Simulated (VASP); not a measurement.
Set up this calculation in VASP 6.6.1, as the native input.

- Task: md scan
- Functional: PBE
- Potentials or basis: VASP PAW PBE potentials, release 64 (Ag, Cl)
- Cutoff: 340 eV
- k mesh: 6 × 6 × 6
- Occupations: gaussian, width 0.03 eV
- Spin: no spin polarisation
- Mode name: optical mode at Gamma along x
- Step ang: 0.02
- Start ang: -0.08
- Mode mass amu: 26.6814
- Ladder: scan
- Ladder role: point
- Ladder axis: k_mesh
- Ladder value: 6 × 6 × 6
- Further INCAR settings: ALGO = Normal; EDIFF = 1e-07; ISYM = 0; IBRION = 0; POTIM = 1; NSW = 9

The structure of AgCl (Chlorargyrite) lies in POSCAR:

```
AgCl
1.0
    0.0000000000      2.7350000000      2.7350000000
    2.7350000000      0.0000000000      2.7350000000
    2.7350000000      2.7350000000      0.0000000000
Ag Cl
1 1
Direct
    0.0036175751     -0.0036175751     -0.0036175751
    0.4889923466      0.5110076534      0.5110076534

    0.0049470339   0.0000000000   0.0000000000
   -0.0150529661   0.0000000000   0.0000000000
```

These files were run (other wordings do the same):

INCAR

```
SYSTEM = AgCl
ALGO     = Normal         ! electronic algorithm
EDIFF    = 1E-7           ! SCF threshold, eV
ENCUT    = 340            ! plane-wave cutoff, eV
GGA      = PE             ! functional
IBRION   = 0              ! ionic algorithm
ISMEAR   = 0              ! smearing method
ISYM     = 0            
KPAR     = 2            
LASPH    = .TRUE.         ! aspherical terms in the spheres
LCHARG   = .FALSE.        ! write CHGCAR
LREAL    = .FALSE.        ! projectors in reciprocal space
LWAVE    = .FALSE.        ! write WAVECAR
NELMIN   = 4            
NSW      = 9              ! ionic steps
POTIM    = 1              ! step
PREC     = Accurate       ! precision mode
SIGMA    = 0.03           ! smearing width, eV
SMASS    = -2
```

KPOINTS

```
Automatic mesh
0
Gamma
  6 6 6
  0 0 0
```

Potentials or basis: VASP PAW PBE potentials, release 64 (Ag, Cl).

Launch:

```bash
$ cat potpaw_PBE.64/Ag/POTCAR potpaw_PBE.64/Cl/POTCAR > POTCAR
$ mpirun -np 2 vasp_std > vasp.out
```

It took 25 s on 2 MPI ranks on Intel(R) Xeon(R) Platinum 8488C (Sapphire Rapids) (shared host), peak memory 0.19 GiB a rank.
